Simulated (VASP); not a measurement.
# LaZn5 (P6/mmm) in VASP: notebook

Runs on LaZn5. Level: r2SCAN. Tasks: single point.

Program: VASP 6.6.1. These are calculated values, not measurements. Logs are shortened: lines on timing, memory, paths and dates and some standing lists are left out, and cuts for length are marked.

## 1. The cell of the first run

Symmetry: P6/mmm, No. 191, hexagonal system. Conventional cell: a = 5.308 Å, b = 5.308 Å, c = 4.126 Å, α = 90.00°, β = 90.00°, γ = 120.00°. La (site symmetry 6/mmm) has 18 Zn at 3.06 to 3.36 Å and 2 La at 4.13 Å within 4.2 Å. Zn (site symmetry -6m2) has 9 Zn at 2.57 to 3.06 Å and 3 La at 3.06 Å within 3.4 Å. Within 3.4 Å of Zn (site symmetry mmm) lie 8 Zn at 2.57 to 2.65 Å and 4 La at 3.36 Å.

## 2. Single point, r2SCAN

POSCAR

```
LaZn5
1.0
    5.3079524105      0.0000000029      0.0000000000
   -2.6539762077      4.5968216281      0.0000000000
    0.0000000000      0.0000000000      4.1259015100
La Zn
1 5
Direct
    0.0000000000      0.0000000000      0.0000000000
    0.3333333333      0.6666666667      0.0000000000
    0.6666666667      0.3333333333      0.0000000000
    0.5000000000      0.0000000000      0.5000000000
    0.5000000000      0.5000000000      0.5000000000
    0.0000000000      0.5000000000      0.5000000000
```

INCAR.step1

```
SYSTEM = LaZn5
  ALGO = Normal
  EDIFF = 1E-4
  ENCUT = 520
  GGA = PE
  ISMEAR = -1
  LASPH = .TRUE.
  LCHARG = .FALSE.
  LREAL = .FALSE.
  LWAVE = .TRUE.
  NBANDS = 44
  NELM = 100
  PREC = Accurate
  SIGMA = 0.1
```

INCAR.step2

```
SYSTEM = LaZn5
  ALGO = Normal
  EDIFF = 1E-6
  ENCUT = 520
  ISIF = 2
  ISMEAR = -1
  ISTART = 1
  LASPH = .TRUE.
  LCHARG = .TRUE.
  LELF = .TRUE.
  LMIXTAU = .TRUE.
  LREAL = .FALSE.
  LVHAR = .TRUE.
  LWAVE = .FALSE.
  METAGGA = R2SCAN
  NBANDS = 44
  NELM = 100
  PREC = Accurate
  SIGMA = 0.1
```

KPOINTS

```
k-points
0
G
  7 7 8
  0 0 0
```

Potentials or basis: VASP PAW PBE potentials, release 64 (La, Zn).

Run with:

```console
> cat potpaw_PBE.64/La/POTCAR potpaw_PBE.64/Zn/POTCAR > POTCAR
> cp INCAR.step1 INCAR
> mpirun -np 1 vasp_std > vasp.out
> cp INCAR.step2 INCAR
> mpirun -np 1 vasp_std > vasp.out
```

OUTCAR:

```text
SYSTEM = LaZn5
   EDIFF = 1E-6
   ENCUT = 520
   ISIF = 2
   ISMEAR = -1
   ISTART = 1
   LASPH = .TRUE.
   LREAL = .FALSE.
   METAGGA = R2SCAN
   NELM = 100
   PREC = Accurate

 ion  position               nearest neighbor table
   1  0.000  0.000  0.000-   2 3.06   3 3.06   2 3.06   3 3.06   3 3.06   2 3.06   6 3.36   6 3.36
                             6 3.36   6 3.36   4 3.36   4 3.36   4 3.36   4 3.36   5 3.36   5 3.36
   2  0.333  0.667  0.000-   4 2.57   4 2.57   6 2.57   6 2.57   5 2.57   5 2.57   1 3.06   1 3.06
                             1 3.06
   3  0.667  0.333  0.000-   4 2.57   4 2.57   6 2.57   6 2.57   5 2.57   5 2.57   1 3.06   1 3.06
                             1 3.06
   4  0.500  0.000  0.500-   2 2.57   3 2.57   2 2.57   3 2.57   5 2.65   5 2.65   6 2.65   6 2.65
                             1 3.36   1 3.36   1 3.36   1 3.36
   5  0.500  0.500  0.500-   2 2.57   3 2.57   2 2.57   3 2.57   4 2.65   4 2.65   6 2.65   6 2.65
                             1 3.36   1 3.36   1 3.36   1 3.36
   6  0.000  0.500  0.500-   2 2.57   3 2.57   2 2.57   3 2.57   5 2.65   5 2.65   4 2.65   4 2.65
                             1 3.36   1 3.36   1 3.36   1 3.36

  LATTYP: Found a hexagonal cell.
 ALAT       =     5.3079524105
 C/A-ratio  =     0.7773056710

  Lattice vectors:

 A1 = (   5.3079524105,   0.0000000029,   0.0000000000)
 A2 = (  -2.6539762077,   4.5968216281,   0.0000000000)
 A3 = (   0.0000000000,   0.0000000000,   4.1259015100)

Analysis of symmetry for initial positions (statically):
=====================================================================
 Subroutine PRICEL returns:
 Original cell was already a primitive cell.

 Routine SETGRP: Setting up the symmetry group for a
 hexagonal supercell.

 Subroutine GETGRP returns: Found 24 space group operations
 (whereof 24 operations were pure point group operations)
 out of a pool of 24 trial point group operations.

The static configuration has the point symmetry D_6h.

Analysis of symmetry for dynamics (positions and initial velocities):
=====================================================================
 Subroutine PRICEL returns:
 Original cell was already a primitive cell.

 Routine SETGRP: Setting up the symmetry group for a
 hexagonal supercell.

 Subroutine GETGRP returns: Found 24 space group operations
 (whereof 24 operations were pure point group operations)
 out of a pool of 24 trial point group operations.

The dynamic configuration has the point symmetry D_6h.

 Subroutine INISYM returns: Found 24 space group operations
 (whereof 24 operations are pure point group operations),
 and found     1 'primitive' translations

----------------------------------------------------------------------------------------

                                     Primitive cell

  volume of cell :     100.6708

  direct lattice vectors                    reciprocal lattice vectors
     5.307952411  0.000000003  0.000000000     0.188396565  0.108770807  0.000000000
    -2.653976208  4.596821628  0.000000000    -0.000000000  0.217541615  0.000000000
     0.000000000  0.000000000  4.125901510     0.000000000  0.000000000  0.242371273

  length of vectors
     5.307952411  5.307952410  4.125901510     0.217541615  0.217541615  0.242371273

  position of ions in fractional coordinates (direct lattice)
     0.000000000  0.000000000  0.000000000
     0.333333333  0.666666667  0.000000000
     0.666666667  0.333333333  0.000000000
     0.500000000  0.000000000  0.500000000
     0.500000000  0.500000000  0.500000000
     0.000000000  0.500000000  0.500000000

  ion indices of the primitive-cell ions
   primitive index   ion index
                 1           1
                 2           2
                 3           3
                 4           4
                 5           5
                 6           6

----------------------------------------------------------------------------------------

 KPOINTS: k-points

Automatic generation of k-mesh.
 Grid dimensions read from file:
 generate k-points for:    7    7    8

 Generating k-lattice:

  Cartesian coordinates                     Fractional coordinates (reciprocal lattice)
     0.026913795  0.015538687  0.000000000     0.142857143  0.000000000  0.000000000
    -0.000000000  0.031077374  0.000000000     0.000000000  0.142857143  0.000000000
     0.000000000  0.000000000  0.030296409     0.000000000  0.000000000  0.125000000

  Length of vectors
     0.031077374  0.031077374  0.030296409

  Shift w.r.t. Gamma in fractional coordinates (k-lattice)
     0.000000000  0.000000000  0.000000000

 Subroutine IBZKPT returns following result:
 ===========================================

 Found     40 irreducible k-points:

 Following reciprocal coordinates:
            Coordinates               Weight
  0.000000  0.000000  0.000000      1.000000
  0.142857  0.000000  0.000000      6.000000
  0.285714  0.000000  0.000000      6.000000
  0.428571 -0.000000  0.000000      6.000000
  0.142857  0.142857  0.000000      6.000000
  0.285714  0.142857  0.000000     12.000000
[... 16 lines left out ...]
  0.428571  0.142857  0.250000     12.000000
  0.285714  0.285714  0.250000     12.000000
 [... further k-points ...]
   k-points           NKPTS =     40   k-points in BZ     NKDIM =     40   number of bands    NBANDS=     44
   number of dos      NEDOS =    301   number of ions     NIONS =      6
   total plane-waves  NPLWV =  51200
   dimension x,y,z NGX =    40 NGY =   40 NGZ =   32
   dimension x,y,z NGXF=    80 NGYF=   80 NGZF=   64
   ions per type =               1   5
   NGX,Y,Z   is equivalent  to a cutoff of  12.53, 12.53, 12.89 a.u.
   NGXF,Y,Z  is equivalent  to a cutoff of  25.06, 25.06, 25.79 a.u.
 SYSTEM =  LaZn5
   PREC   = accura    normal or accurate (medium, high low for compatibility)
   ISTART =      1    job   : 0-new  1-cont  2-samecut
   ICHARG =      0    charge: 1-file 2-atom 10-const
   ISPIN  =      1    spin polarized calculation?
   LNONCOLLINEAR =      F non collinear calculations
   LSORBIT =      F    spin-orbit coupling
   LASPH  =      T    aspherical Exc in radial PAW
   ENCUT  =  520.0 eV  38.22 Ry    6.18 a.u.   9.87  9.87  7.67*2*pi/ulx,y,z
   NELM   =    100;   NELMIN=  2; NELMDL=  0     # of ELM steps
   EDIFF  = 0.1E-05   stopping-criterion for ELM
   LREAL  =      F    real-space projection
   EDIFFG = 0.1E-04   stopping-criterion for IOM
   NSW    =      0    number of steps for IOM
   IBRION =     -1    ionic relax: 0-MD 1-quasi-New 2-CG
   NFREE  =      0    steps in history (QN), initial steepest desc. (CG)
   ISIF   =      2    stress and relaxation
   ISYM   =      2    0-nonsym 1-usesym 2-fastsym
   POTIM  = 0.5000    time-step for ionic-motion
   TEBEG  =    0.0;   TEEND  =   0.0 temperature during run
   PSTRESS=    0.0 pullay stress
   NELECT =      71.0000    total number of electrons
   NUPDOWN=      -1.0000    fix difference up-down
   EMIN   =  10.00;   EMAX   =-10.00  energy-range for DOS
   EFERMI =   0.00;   METHOD = LEGACY
   ISMEAR =    -1;   SIGMA  =   0.10  broadening in eV -4-tet -1-fermi 0-gaus
   EFERMI_NEDOS =   21; number of points for ismear=-14 and -15
   IALGO  =     38    algorithm
   IMIX   =      4    mixing-type and parameters
     AMIX     =   0.40;   BMIX     =  1.00
     AMIX_MAG =   1.60;   BMIX_MAG =  1.00
  volume/ion in A,a.u.               =      16.78       113.23
  Fermi-wavevector in a.u.,A,eV,Ry     =   1.457224  2.753755 28.892012  2.123503
  Thomas-Fermi vector in A             =   2.574051
   LORBIT       =      0    0 simple, 1 ext, 2 COOP (PROOUT), +10 PAW based schemes
   METAGGA = R2SCAN    functional components
   LHFCALC =     F    Hartree Fock is set to
   AEXX    =    0.0000 exact exchange contribution
   IVDW    =     0    specifies the selected vdW correction
   LEPSILON=     F    determine dielectric tensor
   LRPA    =     F    only Hartree local field effects (RPA)
 non-spin polarized calculation
  energy-cutoff  :      520.00
  volume of cell :      100.67
 maximum number of plane-waves:      2731
 NGX is ok and might be reduce to    40
   NGX = 19   NGY = 19   NGZ = 15

 number of electron      70.9999962 magnetization

 Free energy of the ion-electron system (eV)
  ---------------------------------------------------
  ext. energy  EPLUGINS =         0.00000000
  ---------------------------------------------------
  free energy    TOTEN  =       -76.25498621 eV

  energy without entropy =      -76.18671124  energy(sigma->0) =      -76.22084873

 E-fermi :   5.2591     XC(G=0): -12.4901

 val. band max:        5.1500275453   @ k =   0.2857   0.0000   0.1250
 cond. band min:       5.2753990544   @ k =   0.1429   0.0000   0.0000
 fundamental gap:      0.1253715091
 Fermi energy:         5.2590781962

 k-point     1 :       0.0000    0.0000    0.0000
  band No.  band energies     occupation
      1     -28.3775      2.00000
      2     -11.8845      2.00000
      3     -11.8845      2.00000
      4     -11.4878      2.00000
      5      -5.0579      2.00000
      6      -3.4276      2.00000
[... 36 lines left out ...]
     43       8.0432      0.00000
     44       8.3487      0.00000

 k-point     2 :       0.1429    0.0000    0.0000
  band No.  band energies     occupation
      1     -28.3769      2.00000
      2     -11.9108      2.00000
      3     -11.8884      2.00000
      4     -11.4878      2.00000
      5      -4.8974      2.00000
      6      -3.3628      2.00000
[... 36 lines left out ...]
     43       8.0503      0.00000
     44       8.1639      0.00000

 k-point     3 :       0.2857    0.0000    0.0000
  band No.  band energies     occupation
      1     -28.3755      2.00000
      2     -11.9678      2.00000
      3     -11.8971      2.00000
      4     -11.4879      2.00000
      5      -4.4922      2.00000
      6      -3.2317      2.00000
[... 976 lines left out ...]
     43       7.9991      0.00000
     44       8.1353      0.00000

 k-point    24 :       0.2857    0.2857    0.2500
  band No.  band energies     occupation
      1     -28.3627      2.00000
      2     -11.9484      2.00000
      3     -11.9158      2.00000
      4     -11.6729      2.00000
      5      -3.6427      2.00000
      6      -3.5200      2.00000
[... 36 lines left out ...]
     43       8.0095      0.00000
     44       8.0874      0.00000

 [... further k-points ...]

------------------------ aborting loop because EDIFF is reached ----------------------------------------

  FORCE on cell =-STRESS in cart. coord.  units (eV):
  Direction    XX          YY          ZZ          XY          YZ          ZX
  --------------------------------------------------------------------------------------
  -------------------------------------------------------------------------------------
  Total        3.7069201      3.7069201      4.0759403      0.0000000     -0.0000000      0.0000000
  in kB       58.9956895     58.9956895     64.8686508      0.0000000     -0.0000000      0.0000000
  external PRESSURE =      60.9533433 kB  Pullay stress =       0.0000000 kB

 VOLUME and BASIS-vectors are now :
 -----------------------------------------------------------------------------
  energy-cutoff  :      520.00
  volume of cell :      100.67
      direct lattice vectors                 reciprocal lattice vectors
     5.307952411  0.000000003  0.000000000     0.188396565  0.108770807  0.000000000
    -2.653976208  4.596821628  0.000000000    -0.000000000  0.217541615  0.000000000
     0.000000000  0.000000000  4.125901510     0.000000000  0.000000000  0.242371273

 POSITION                                       TOTAL-FORCE (eV/Angst)
 -----------------------------------------------------------------------------------
      0.00000      0.00000      0.00000        -0.000000      0.000000      0.000000
     -0.00000      3.06455      0.00000        -0.000000      0.000000      0.000000
      2.65398      1.53227      0.00000         0.000000     -0.000000      0.000000
      2.65398      0.00000      2.06295        -0.000000      0.000000      0.000000
      1.32699      2.29841      2.06295        -0.000000      0.000000      0.000000
     -1.32699      2.29841      2.06295        -0.000000      0.000000      0.000000
 -----------------------------------------------------------------------------------
    total drift:                               -0.000000      0.000000     -0.000000

  FREE ENERGIE OF THE ION-ELECTRON SYSTEM (eV)
  ---------------------------------------------------
  free  energy   TOTEN  =       -76.2549862141 eV

  energy  without entropy=      -76.1867112378  energy(sigma->0) =      -76.22084873
```

It took 20 min on 1 thread of Intel Xeon Platinum 8259CL at 2.50GHz (Skylake/Cascade Lake), shared host; peak memory 0.34 GiB.

What came out:

| Item | Value |
| --- | --- |
| Free energy | -76.2550 eV |
| Pressure | 6.1 GPa |
| Band gap on the k mesh | zero (an odd number of electrons rules out a gap without spin polarisation) |

Stress tensor (GPa, compression positive):
```
5.90 0.00 0.00
0.00 5.90 0.00
0.00 0.00 6.49
```

Levels at points of the mesh, in eV from the Fermi level:
```csv
k point,band 31,band 32,band 33,band 34,band 35,band 36,band 37,band 38,band 39,band 40
"(0.00, 0.00, 0.00)",-3.97,-3.11,-3.11,-1.26,-0.79,0.06,0.06,2.58,2.58,2.66
"(0.00, 0.00, 0.50)",-6.96,-2.65,-2.33,-2.33,-1.32,-1.32,-0.16,0.48,0.48,2.58
```

Caveat: the cell stands under pressure; the PAW data sets were made with another functional, which shifts forces and pressure a little; spin-orbit coupling is left out, which moves the levels of the heavy elements.

## 3. Single point, r2SCAN

This run uses another cell than the first one, of 17.14 Å³/atom.

POSCAR, as its differences from that of step 2:

```diff
@@ -2,5 +2,5 @@
 1.0
-    5.3079524105      0.0000000029      0.0000000000
-   -2.6539762077      4.5968216281      0.0000000000
-    0.0000000000      0.0000000000      4.1259015100
+    5.3453335896      0.0000000029      0.0000000000
+   -2.6726667973      4.6291946789      0.0000000000
+    0.0000000000      0.0000000000      4.1549581200
 La Zn
```

INCAR.step1

```
  PREC = Accurate
  ENCUT = 520
  ISMEAR = -1
  SIGMA = 0.1
  LREAL = False
  LASPH = True
  NELM = 100
  NBANDS = 44
  GGA = PE
  ALGO = Normal
  EDIFF = 1E-4
  LWAVE = True
  LCHARG = False
```

INCAR.step2

```
  PREC = Accurate
  ENCUT = 520
  EDIFF = 1E-6
  ISMEAR = -1
  SIGMA = 0.1
  LREAL = False
  LASPH = True
  NELM = 100
  ALGO = Normal
  ISIF = 2
  LWAVE = False
  LCHARG = False
  METAGGA = R2SCAN
  LMIXTAU = True
  NBANDS = 44
  ISTART = 1
```

KPOINTS

```
Automatic mesh
0
Gamma
  7 7 8
```

Potentials or basis: VASP PAW PBE potentials, release 64 (La, Zn).

Run with:

```console
> cat potpaw_PBE.64/La/POTCAR potpaw_PBE.64/Zn/POTCAR > POTCAR
> cp INCAR.step1 INCAR
> mpirun -np 1 vasp_std > vasp.out
> cp INCAR.step2 INCAR
> mpirun -np 1 vasp_std > vasp.out
```

It took 18 min on 1 thread of Intel Xeon Platinum 8259CL at 2.50GHz (Skylake/Cascade Lake), shared host; peak memory 0.34 GiB.

Results (log left out):

```
Free energy            : -76.3208 eV
Pressure               : 4.0 GPa
Band gap on the k mesh : zero (an odd number of electrons rules out a gap without spin polarisation)
```

Stress tensor (GPa, compression positive):
```
3.85 0.00 0.00
0.00 3.85 0.00
0.00 0.00 4.16
```

Levels at points of the mesh, in eV from the Fermi level:
| k point | band 32 | band 33 | band 34 | band 35 | band 36 | band 37 | band 38 | band 39 |
| --- | --- | --- | --- | --- | --- | --- | --- | --- |
| (0.00, 0.00, 0.00) | -3.08 | -3.08 | -1.23 | -0.79 | 0.05 | 0.05 | 2.51 | 2.51 |
| (0.00, 0.00, 0.50) | -2.58 | -2.27 | -2.27 | -1.27 | -1.27 | -0.21 | 0.43 | 0.43 |

Caveat: the cell stands under pressure; the PAW data sets were made with another functional, which shifts forces and pressure a little; spin-orbit coupling is left out, which moves the levels of the heavy elements.

## 4. Single point, r2SCAN

This run uses another cell than the first one, of 17.49 Å³/atom.

POSCAR, as its differences from that of step 3:

```diff
@@ -2,5 +2,5 @@
 1.0
-    5.3453335896      0.0000000029      0.0000000000
-   -2.6726667973      4.6291946789      0.0000000000
-    0.0000000000      0.0000000000      4.1549581200
+    5.3821991272     -0.0000000029      0.0000000000
+   -2.6910995611      4.6611211738      0.0000000000
+    0.0000000000      0.0000000000      4.1836139100
 La Zn
```

INCAR.step1

```
SYSTEM = LaZn5
PREC = Accurate
ENCUT = 520
ISMEAR = -1
SIGMA = 0.1
LREAL = .FALSE.
LASPH = .TRUE.
NELM = 100
NBANDS = 44
GGA = PE
ALGO = Normal
EDIFF = 1E-4
LWAVE = .TRUE.
LCHARG = .FALSE.
```

INCAR.step2

```
SYSTEM = LaZn5
PREC = Accurate
ENCUT = 520
EDIFF = 1E-6
ISMEAR = -1
SIGMA = 0.1
LREAL = .FALSE.
LASPH = .TRUE.
NELM = 100
ALGO = Normal
ISIF = 2
LWAVE = .FALSE.
LCHARG = .FALSE.
METAGGA = R2SCAN
LMIXTAU = .TRUE.
NBANDS = 44
ISTART = 1
```

KPOINTS

```
Automatic mesh
0
G
  7 7 8
  0 0 0
```

Run with:

```console
> cat potpaw_PBE.64/La/POTCAR potpaw_PBE.64/Zn/POTCAR > POTCAR
> cp INCAR.step1 INCAR
> mpirun -np 1 vasp_std > vasp.out
> cp INCAR.step2 INCAR
> mpirun -np 1 vasp_std > vasp.out
```

Run time: 18 min. Hardware: 1 thread of Intel Xeon Platinum 8259CL at 2.50GHz (Skylake/Cascade Lake), shared host; peak memory 0.34 GiB.

The run converged. Its results:

```yaml
Free_energy: -76.3594 eV
Pressure: 2.0 GPa
Band_gap_on_the_k_mesh: zero (an odd number of electrons rules out a gap without spin polarisation)
```

Stress tensor (GPa, compression positive):
```
1.97 0.00 0.00
0.00 1.97 0.00
0.00 0.00 2.11
```

Levels at points of the mesh, in eV from the Fermi level:
| k point | band 33 | band 34 | band 35 | band 36 | band 37 | band 38 | band 39 | band 40 |
| --- | --- | --- | --- | --- | --- | --- | --- | --- |
| (0.00, 0.00, 0.00) | -3.06 | -1.20 | -0.80 | 0.04 | 0.04 | 2.44 | 2.44 | 2.51 |
| (0.00, 0.00, 0.50) | -2.21 | -2.21 | -1.23 | -1.23 | -0.27 | 0.37 | 0.37 | 2.44 |

Caveat: the PAW data sets were made with another functional, which shifts forces and pressure a little; spin-orbit coupling is left out, which moves the levels of the heavy elements.

## 5. Summary

```csv
cell,gap on the mesh (eV),pressure (GPa)
"a = 5.308, b = 5.308, c = 4.126 Å, angles 90.0, 90.0, 120.0°, 6 atoms",none,6.1
"a = 5.345, b = 5.345, c = 4.155 Å, angles 90.0, 90.0, 120.0°, 6 atoms",none,4.0
"a = 5.382, b = 5.382, c = 4.184 Å, angles 90.0, 90.0, 120.0°, 6 atoms",none,2.0
```

Alike in all rows: task single point; level r2SCAN; potentials or basis VASP PAW PBE potentials, release 64 (La, Zn); no spin polarisation; k mesh 7 × 7 × 8; cutoff (eV) 520; smearing fermi-dirac 0.1 eV.

Caveats: the PAW data sets were made with another functional, which shifts forces and pressure a little; spin-orbit coupling is left out, which moves the levels of the heavy elements; the cell stands under pressure (at least some runs).

Total energies depend on the potentials used, so only differences within one code and one set of settings carry meaning.

The gap in the log of VASP goes by the Fermi energy; the results here count the filled bands.